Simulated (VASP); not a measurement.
# K2LiAlH6 (Fm-3m) in VASP: further runs

K2LiAlH6 is run at these levels: PBEsol; tasks: single point.

All numbers are computed with VASP 6.6.1; they aren't measurements. Logs are shortened: lines on timing, memory, paths and dates and some standing lists are left out, and cuts for length are marked.

### Step 1. The cell of the first run

Symmetry: Fm-3m, No. 225, cubic system. The conventional cell has a = 7.555 Å, b = 7.555 Å, c = 7.555 Å, α = 90.00°, β = 90.00°, γ = 90.00°. K (site symmetry -43m) has 12 H at 2.67 Å and 4 Li at 3.27 Å and 4 Al at 3.27 Å within 3.5 Å. Within 2.7 Å of Li (site symmetry m-3m) lie 6 H at 2.01 Å. Within 2.3 Å of Al (site symmetry m-3m) lie 6 H at 1.77 Å. Within 2.3 Å of H (site symmetry 4mm) lie 1 Al at 1.77 Å and 1 Li at 2.01 Å.

### Step 2. Single point, PBEsol (10.78 Å³/atom)

Contents of INCAR:

```
ALGO     = Normal         # electronic algorithm
EDIFF    = 1E-6           # SCF threshold, eV
ENCUT    = 520            # plane-wave cutoff, eV
GGA      = PS             # functional
ISIF     = 2              # what is computed and relaxed
ISMEAR   = 0              # smearing method
LASPH    = True           # aspherical terms in the spheres
LCHARG   = False          # write CHGCAR
LREAL    = False          # projectors in reciprocal space
LWAVE    = False          # write WAVECAR
NBANDS   = 26             # bands
NELM     = 100            # most SCF steps
PREC     = Accurate       # precision mode
SIGMA    = 0.02           # smearing width, eV
```

Contents of KPOINTS:

```
k-points
0
Gamma
  6 6 6
```

Contents of POSCAR:

```
K2LiAlH6
1.0
    0.0000000000      3.7774230554      3.7774230554
    3.7774230554      0.0000000000      3.7774230554
    3.7774230554      3.7774230554      0.0000000000
K Li Al H
2 1 1 6
Direct
    0.7500000000      0.7500000000      0.7500000000
    0.2500000000      0.2500000000      0.2500000000
    0.5000000000      0.5000000000      0.5000000000
    0.0000000000      0.0000000000      0.0000000000
    0.7659425006      0.2340574994      0.2340574994
    0.7659425006      0.2340574994      0.7659425006
    0.2340574994      0.7659425006      0.7659425006
    0.2340574994      0.7659425006      0.2340574994
    0.2340574994      0.2340574994      0.7659425006
    0.7659425006      0.7659425006      0.2340574994
```

Potentials or basis: VASP PAW PBE potentials, release 64 (K_sv, Li_sv, Al, H).

Started as:

```sh
cat potpaw_PBE.64/K_sv/POTCAR potpaw_PBE.64/Li_sv/POTCAR potpaw_PBE.64/Al/POTCAR potpaw_PBE.64/H/POTCAR > POTCAR
mpirun -np 1 vasp_std > vasp.out
```

OUTCAR:

```text
EDIFF = 1E-6
   ENCUT = 520
   GGA = PS
   ISIF = 2
   ISMEAR = 0
   LASPH = True
   LREAL = False
   NELM = 100
   PREC = Accurate

 ion  position               nearest neighbor table
   1  0.750  0.750  0.750-   4 3.27   4 3.27   4 3.27   4 3.27   2 3.78   2 3.78   2 3.78   2 3.78
                             2 3.78   2 3.78
   2  0.250  0.250  0.250-   4 3.27   4 3.27   4 3.27   4 3.27   1 3.78   1 3.78   1 3.78   1 3.78
                             1 3.78   1 3.78
   3  0.500  0.500  0.500-
   4  0.000  0.000  0.000-   5 1.77   6 1.77   7 1.77   8 1.77   9 1.77  10 1.77   1 3.27   1 3.27
                             1 3.27   2 3.27   1 3.27   2 3.27   2 3.27   2 3.27
   5  0.766  0.234  0.234-   4 1.77
   6  0.766  0.234  0.766-   4 1.77
   7  0.234  0.766  0.766-   4 1.77
   8  0.234  0.766  0.234-   4 1.77
   9  0.234  0.234  0.766-   4 1.77
  10  0.766  0.766  0.234-   4 1.77

  LATTYP: Found a face centered cubic cell.
 ALAT       =     7.5548461108

  Lattice vectors:

 A1 = (   0.0000000000,   3.7774230554,   3.7774230554)
 A2 = (   3.7774230554,   0.0000000000,   3.7774230554)
 A3 = (   3.7774230554,   3.7774230554,   0.0000000000)

Analysis of symmetry for initial positions (statically):
=====================================================================
 Subroutine PRICEL returns:
 Original cell was already a primitive cell.

 Routine SETGRP: Setting up the symmetry group for a
 face centered cubic supercell.

 Subroutine GETGRP returns: Found 48 space group operations
 (whereof 48 operations were pure point group operations)
 out of a pool of 48 trial point group operations.

The static configuration has the point symmetry O_h .

Analysis of symmetry for dynamics (positions and initial velocities):
=====================================================================
 Subroutine PRICEL returns:
 Original cell was already a primitive cell.

 Routine SETGRP: Setting up the symmetry group for a
 face centered cubic supercell.

 Subroutine GETGRP returns: Found 48 space group operations
 (whereof 48 operations were pure point group operations)
 out of a pool of 48 trial point group operations.

The dynamic configuration has the point symmetry O_h .

 Subroutine INISYM returns: Found 48 space group operations
 (whereof 48 operations are pure point group operations),
 and found     1 'primitive' translations

----------------------------------------------------------------------------------------

                                     Primitive cell

  volume of cell :     107.7995

  direct lattice vectors                    reciprocal lattice vectors
     0.000000000  3.777423055  3.777423055    -0.132365370  0.132365370  0.132365370
     3.777423055  0.000000000  3.777423055     0.132365370 -0.132365370  0.132365370
     3.777423055  3.777423055  0.000000000     0.132365370  0.132365370 -0.132365370

  length of vectors
     5.342082916  5.342082916  5.342082916     0.229263546  0.229263546  0.229263546

  position of ions in fractional coordinates (direct lattice)
     0.750000000  0.750000000  0.750000000
     0.250000000  0.250000000  0.250000000
     0.500000000  0.500000000  0.500000000
     0.000000000  0.000000000  0.000000000
     0.765942501  0.234057499  0.234057499
     0.765942501  0.234057499  0.765942501
     0.234057499  0.765942501  0.765942501
     0.234057499  0.765942501  0.234057499
     0.234057499  0.234057499  0.765942501
     0.765942501  0.765942501  0.234057499

  ion indices of the primitive-cell ions
   primitive index   ion index
                 1           1
                 2           2
                 3           3
                 4           4
                 5           5
                 6           6
                 7           7
                 8           8
                 9           9
                10          10

----------------------------------------------------------------------------------------

 KPOINTS: k-points

Automatic generation of k-mesh.
 Grid dimensions read from file:
 generate k-points for:    6    6    6

 Generating k-lattice:

  Cartesian coordinates                     Fractional coordinates (reciprocal lattice)
    -0.022060895  0.022060895  0.022060895     0.166666667  0.000000000  0.000000000
     0.022060895 -0.022060895  0.022060895     0.000000000  0.166666667  0.000000000
     0.022060895  0.022060895 -0.022060895     0.000000000  0.000000000  0.166666667

  Length of vectors
     0.038210591  0.038210591  0.038210591

  Shift w.r.t. Gamma in fractional coordinates (k-lattice)
     0.000000000  0.000000000  0.000000000

 Subroutine IBZKPT returns following result:
 ===========================================

 Found     16 irreducible k-points:

 Following reciprocal coordinates:
            Coordinates               Weight
  0.000000  0.000000  0.000000      1.000000
  0.166667  0.000000  0.000000      8.000000
  0.333333  0.000000  0.000000      8.000000
  0.500000  0.000000  0.000000      4.000000
  0.166667  0.166667  0.000000      6.000000
  0.333333  0.166667  0.000000     24.000000
[... 8 lines left out ...]
 -0.333333  0.333333  0.166667     24.000000
 -0.333333  0.500000  0.166667     12.000000
   k-points           NKPTS =     16   k-points in BZ     NKDIM =     16   number of bands    NBANDS=     26
   number of dos      NEDOS =    301   number of ions     NIONS =     10
   total plane-waves  NPLWV =  64000
   dimension x,y,z NGX =    40 NGY =   40 NGZ =   40
   dimension x,y,z NGXF=    80 NGYF=   80 NGZF=   80
   ions per type =               2   1   1   6
   NGX,Y,Z   is equivalent  to a cutoff of  12.45, 12.45, 12.45 a.u.
   NGXF,Y,Z  is equivalent  to a cutoff of  24.90, 24.90, 24.90 a.u.
 SYSTEM =  unknown system
   PREC   = accura    normal or accurate (medium, high low for compatibility)
   ISTART =      0    job   : 0-new  1-cont  2-samecut
   ICHARG =      2    charge: 1-file 2-atom 10-const
   ISPIN  =      1    spin polarized calculation?
   LNONCOLLINEAR =      F non collinear calculations
   LSORBIT =      F    spin-orbit coupling
   LASPH  =      T    aspherical Exc in radial PAW
   ENCUT  =  520.0 eV  38.22 Ry    6.18 a.u.   9.93  9.93  9.93*2*pi/ulx,y,z
   NELM   =    100;   NELMIN=  2; NELMDL= -5     # of ELM steps
   EDIFF  = 0.1E-05   stopping-criterion for ELM
   LREAL  =      F    real-space projection
   EDIFFG = 0.1E-04   stopping-criterion for IOM
   NSW    =      0    number of steps for IOM
   IBRION =     -1    ionic relax: 0-MD 1-quasi-New 2-CG
   NFREE  =      0    steps in history (QN), initial steepest desc. (CG)
   ISIF   =      2    stress and relaxation
   ISYM   =      2    0-nonsym 1-usesym 2-fastsym
   POTIM  = 0.5000    time-step for ionic-motion
   TEBEG  =    0.0;   TEEND  =   0.0 temperature during run
   PSTRESS=    0.0 pullay stress
   NELECT =      30.0000    total number of electrons
   NUPDOWN=      -1.0000    fix difference up-down
   EMIN   =  10.00;   EMAX   =-10.00  energy-range for DOS
   EFERMI =   0.00;   METHOD = LEGACY
   ISMEAR =     0;   SIGMA  =   0.02  broadening in eV -4-tet -1-fermi 0-gaus
   EFERMI_NEDOS =   21; number of points for ismear=-14 and -15
   IALGO  =     38    algorithm
   IMIX   =      4    mixing-type and parameters
     AMIX     =   0.40;   BMIX     =  1.00
     AMIX_MAG =   1.60;   BMIX_MAG =  1.00
  volume/ion in A,a.u.               =      10.78        72.75
  Fermi-wavevector in a.u.,A,eV,Ry     =   1.068832  2.019800 15.543333  1.142403
  Thomas-Fermi vector in A             =   2.204493
   LORBIT       =      0    0 simple, 1 ext, 2 COOP (PROOUT), +10 PAW based schemes
   GGA     = PS    functional components
   LHFCALC =     F    Hartree Fock is set to
   AEXX    =    0.0000 exact exchange contribution
   IVDW    =     0    specifies the selected vdW correction
   LEPSILON=     F    determine dielectric tensor
   LRPA    =     F    only Hartree local field effects (RPA)
 non-spin polarized calculation
 Gauss-broadening in eV      SIGMA  =   0.02
  energy-cutoff  :      520.00
  volume of cell :      107.80
 maximum number of plane-waves:      2914
   NGX = 19   NGY = 19   NGZ = 19

 number of electron      30.0000003 magnetization

 Free energy of the ion-electron system (eV)
  ---------------------------------------------------
  ext. energy  EPLUGINS =         0.00000000
  ---------------------------------------------------
  free energy    TOTEN  =       -30.91098634 eV

  energy without entropy =      -30.91098634  energy(sigma->0) =      -30.91098634

 E-fermi :   1.0516     XC(G=0):  -9.0576

 val. band max:        0.8287426689   @ k =   0.5000   0.5000   0.0000
 cond. band min:       3.3351352464   @ k =   0.0000   0.0000   0.0000
 fundamental gap:      2.5063925776
 Fermi energy:         1.0516404388

 k-point     1 :       0.0000    0.0000    0.0000
  band No.  band energies     occupation
      1     -43.5503      2.00000
      2     -27.9805      2.00000
      3     -27.9018      2.00000
      4     -11.7193      2.00000
      5     -11.7193      2.00000
      6     -11.7193      2.00000
[... 18 lines left out ...]
     25      10.3032      0.00000
     26      10.3032      0.00000

 k-point     2 :       0.1667    0.0000    0.0000
  band No.  band energies     occupation
      1     -43.5503      2.00000
      2     -27.9749      2.00000
      3     -27.9068      2.00000
      4     -11.7238      2.00000
      5     -11.7079      2.00000
      6     -11.7079      2.00000
[... 18 lines left out ...]
     25      10.1763      0.00000
[... 376 lines left out ...]
     25       9.6007      0.00000
     26       9.6562      0.00000

 k-point    16 :      -0.3333    0.5000    0.1667
  band No.  band energies     occupation
      1     -43.5503      2.00000
      2     -27.9458      2.00000
      3     -27.9327      2.00000
      4     -11.9403      2.00000
      5     -11.8578      2.00000
      6     -11.7344      2.00000
[... 18 lines left out ...]
     25       9.4730      0.00000
     26       9.4991      0.00000

------------------------ aborting loop because EDIFF is reached ----------------------------------------

  FORCE on cell =-STRESS in cart. coord.  units (eV):
  Direction    XX          YY          ZZ          XY          YZ          ZX
  --------------------------------------------------------------------------------------
  -------------------------------------------------------------------------------------
  Total        1.5203395      1.5203395      1.5203395      0.0000000      0.0000000     -0.0000000
  in kB       22.5961416     22.5961416     22.5961416      0.0000000      0.0000000     -0.0000000
  external PRESSURE =      22.5961416 kB  Pullay stress =       0.0000000 kB

 VOLUME and BASIS-vectors are now :
 -----------------------------------------------------------------------------
  energy-cutoff  :      520.00
  volume of cell :      107.80
      direct lattice vectors                 reciprocal lattice vectors
     0.000000000  3.777423055  3.777423055    -0.132365370  0.132365370  0.132365370
     3.777423055  0.000000000  3.777423055     0.132365370 -0.132365370  0.132365370
     3.777423055  3.777423055  0.000000000     0.132365370  0.132365370 -0.132365370

 POSITION                                       TOTAL-FORCE (eV/Angst)
 -----------------------------------------------------------------------------------
      5.66613      5.66613      5.66613         0.000000     -0.000000      0.000000
      1.88871      1.88871      1.88871        -0.000000     -0.000000      0.000000
      3.77742      3.77742      3.77742         0.000000     -0.000000      0.000000
      0.00000      0.00000      0.00000         0.000000     -0.000000      0.000000
      1.76827      3.77742      3.77742        -0.009923     -0.000000      0.000000
      3.77742      5.78658      3.77742         0.000000      0.009923      0.000000
      5.78658      3.77742      3.77742         0.009923     -0.000000      0.000000
      3.77742      1.76827      3.77742         0.000000     -0.009923      0.000000
      3.77742      3.77742      1.76827         0.000000     -0.000000     -0.009923
      3.77742      3.77742      5.78658         0.000000     -0.000000      0.009923
 -----------------------------------------------------------------------------------
    total drift:                                0.000000     -0.000000      0.000000

  FREE ENERGIE OF THE ION-ELECTRON SYSTEM (eV)
  ---------------------------------------------------
  free  energy   TOTEN  =       -30.9109863393 eV

  energy  without entropy=      -30.9109863393  energy(sigma->0) =      -30.91098634
```

It took 46 s on 1 thread of AMD EPYC 7R13 (Zen 3), shared host; peak memory 0.22 GiB.

Results:

| Quantity | Value |
| --- | --- |
| Free energy | -30.9110 eV |
| Largest force | 0.010 eV/Å |
| Band gap on the k mesh | 2.51 eV (least direct gap 3.14 eV) |

Forces in eV/Å, atoms in the order of the input:
```
K    0.000  0.000  0.000
K    0.000  0.000  0.000
Li   0.000  0.000  0.000
Al   0.000  0.000  0.000
H   -0.010  0.000  0.000
H    0.000  0.010  0.000
H    0.010  0.000  0.000
H    0.000 -0.010  0.000
H    0.000  0.000 -0.010
H    0.000  0.000  0.010
```

Levels at points of the mesh, in eV from the valence-band top:
| k point | band 12 | band 13 | band 14 | band 15 | band 16 | band 17 | band 18 | band 19 |
| --- | --- | --- | --- | --- | --- | --- | --- | --- |
| (0.00, 0.00, 0.00) | -3.04 | -3.04 | -0.63 | -0.63 | 2.51 | 5.48 | 5.48 | 5.48 |
| (0.50, 0.00, 0.00) | -2.39 | -2.39 | -1.32 | -1.32 | 3.22 | 4.21 | 6.12 | 6.12 |
| (0.50, 0.50, 0.00) | -2.66 | -2.66 | -2.41 | 0.00 | 3.58 | 4.92 | 4.92 | 5.70 |

Caveat: the cutoff is under 1.25 times the usual one of these potentials, so pressure, stress and relaxed cells hold a basis-set (Pulay) error; the PAW data sets were made with another functional, which shifts forces and pressure a little. A k mesh can miss the band edges.

### Step 3. Single point, PBEsol (11.12 Å³/atom)

This run uses another cell than the first one, of 11.12 Å³/atom.

Contents of INCAR:

```
SYSTEM = K2LiAlH6
  PREC = Accurate
  ENCUT = 520
  EDIFF = 1E-6
  ISMEAR = 0
  SIGMA = 0.02
  LREAL = .False.
  LASPH = .True.
  NELM = 80
  ALGO = Normal
  ISIF = 2
  LWAVE = .False.
  LCHARG = .False.
  GGA = PS
  NBANDS = 26
```

Contents of KPOINTS:

```
Automatic mesh
0
Gamma
  6 6 6
  0 0 0
```

Contents of POSCAR:

```
K2LiAlH6
1.0
    0.0000000000      3.8171883256      3.8171883256
    3.8171883256      0.0000000000      3.8171883256
    3.8171883256      3.8171883256      0.0000000000
K Li Al H
2 1 1 6
Direct
    0.7500000000      0.7500000000      0.7500000000
    0.2500000000      0.2500000000      0.2500000000
    0.5000000000      0.5000000000      0.5000000000
    0.0000000000      0.0000000000      0.0000000000
    0.7674651983      0.2325348017      0.2325348017
    0.7674651983      0.2325348017      0.7674651983
    0.2325348017      0.7674651983      0.7674651983
    0.2325348017      0.7674651983      0.2325348017
    0.2325348017      0.2325348017      0.7674651983
    0.7674651983      0.7674651983      0.2325348017
```

Potentials or basis: VASP PAW PBE potentials, release 64 (K_sv, Li_sv, Al, H).

Started as:

```sh
cat potpaw_PBE.64/K_sv/POTCAR potpaw_PBE.64/Li_sv/POTCAR potpaw_PBE.64/Al/POTCAR potpaw_PBE.64/H/POTCAR > POTCAR
mpirun -np 1 vasp_std > vasp.out
```

OUTCAR:

```text
SYSTEM = K2LiAlH6
   PREC = Accurate
   ENCUT = 520
   EDIFF = 1E-6
   ISMEAR = 0
   LREAL = .False.
   LASPH = .True.
   NELM = 80
   ISIF = 2
   GGA = PS

 ion  position               nearest neighbor table
   1  0.750  0.750  0.750-   4 3.31   4 3.31   4 3.31   4 3.31
   2  0.250  0.250  0.250-   4 3.31   4 3.31   4 3.31   4 3.31
   3  0.500  0.500  0.500-
   4  0.000  0.000  0.000-   5 1.78   6 1.78   7 1.78   8 1.78   9 1.78  10 1.78   1 3.31   1 3.31
                             1 3.31   2 3.31   1 3.31   2 3.31   2 3.31   2 3.31
   5  0.767  0.233  0.233-   4 1.78
   6  0.767  0.233  0.767-   4 1.78
   7  0.233  0.767  0.767-   4 1.78
   8  0.233  0.767  0.233-   4 1.78
   9  0.233  0.233  0.767-   4 1.78
  10  0.767  0.767  0.233-   4 1.78
[... 671 lines left out ...]

 VOLUME and BASIS-vectors are now :
 -----------------------------------------------------------------------------
  energy-cutoff  :      520.00
  volume of cell :      111.24
      direct lattice vectors                 reciprocal lattice vectors
     0.000000000  3.817188326  3.817188326    -0.130986464  0.130986464  0.130986464
     3.817188326  0.000000000  3.817188326     0.130986464 -0.130986464  0.130986464
     3.817188326  3.817188326  0.000000000     0.130986464  0.130986464 -0.130986464

 POSITION                                       TOTAL-FORCE (eV/Angst)
 -----------------------------------------------------------------------------------
      5.72578      5.72578      5.72578         0.000000      0.000000      0.000000
      1.90859      1.90859      1.90859        -0.000000     -0.000000     -0.000000
      3.81719      3.81719      3.81719         0.000000     -0.000000      0.000000
      0.00000      0.00000      0.00000         0.000000     -0.000000      0.000000
      1.77526      3.81719      3.81719        -0.000692     -0.000000      0.000000
      3.81719      5.85912      3.81719         0.000000      0.000692      0.000000
      5.85912      3.81719      3.81719         0.000692     -0.000000      0.000000
      3.81719      1.77526      3.81719         0.000000     -0.000692      0.000000
      3.81719      3.81719      1.77526         0.000000     -0.000000     -0.000692
      3.81719      3.81719      5.85912         0.000000     -0.000000      0.000692
 -----------------------------------------------------------------------------------
    total drift:                               -0.000000     -0.000000      0.000000

  FREE ENERGIE OF THE ION-ELECTRON SYSTEM (eV)
  ---------------------------------------------------
  free  energy   TOTEN  =       -30.9494678459 eV

  energy  without entropy=      -30.9494678459  energy(sigma->0) =      -30.94946785
```

stdout:

```text
POSCAR found type information on POSCAR K LiAlH
 POSCAR found :  4 types and      10 ions
 scaLAPACK will be used
 -----------------------------------------------------------------------------
|                                                                             |
|                                                                             |
|     You enforced a specific xc type in the INCAR file but a different       |
|     I HOPE YOU KNOW WHAT YOU ARE DOING!                                     |
|                                                                             |
 -----------------------------------------------------------------------------

 LDA part: xc-table for (Slater+PW92), standard interpolation
 POSCAR, INCAR and KPOINTS ok, starting setup
 FFT: planning ... GRIDC
 FFT: planning ... GRID_SOFT
 FFT: planning ... GRID
 WAVECAR not read
 entering main loop
```

Wall time 48 s (1 thread of AMD EPYC 7R13 (Zen 3), shared host); peak memory 0.22 GiB.

Results:

* Free energy: -30.9495 eV
* Band gap on the k mesh: 2.42 eV (least direct gap 3.02 eV)

Caveat: the cutoff is under 1.25 times the usual one of these potentials, so pressure, stress and relaxed cells hold a basis-set (Pulay) error; the PAW data sets were made with another functional, which shifts forces and pressure a little. A k mesh can miss the band edges.

(Continued in part 2 of 2.)
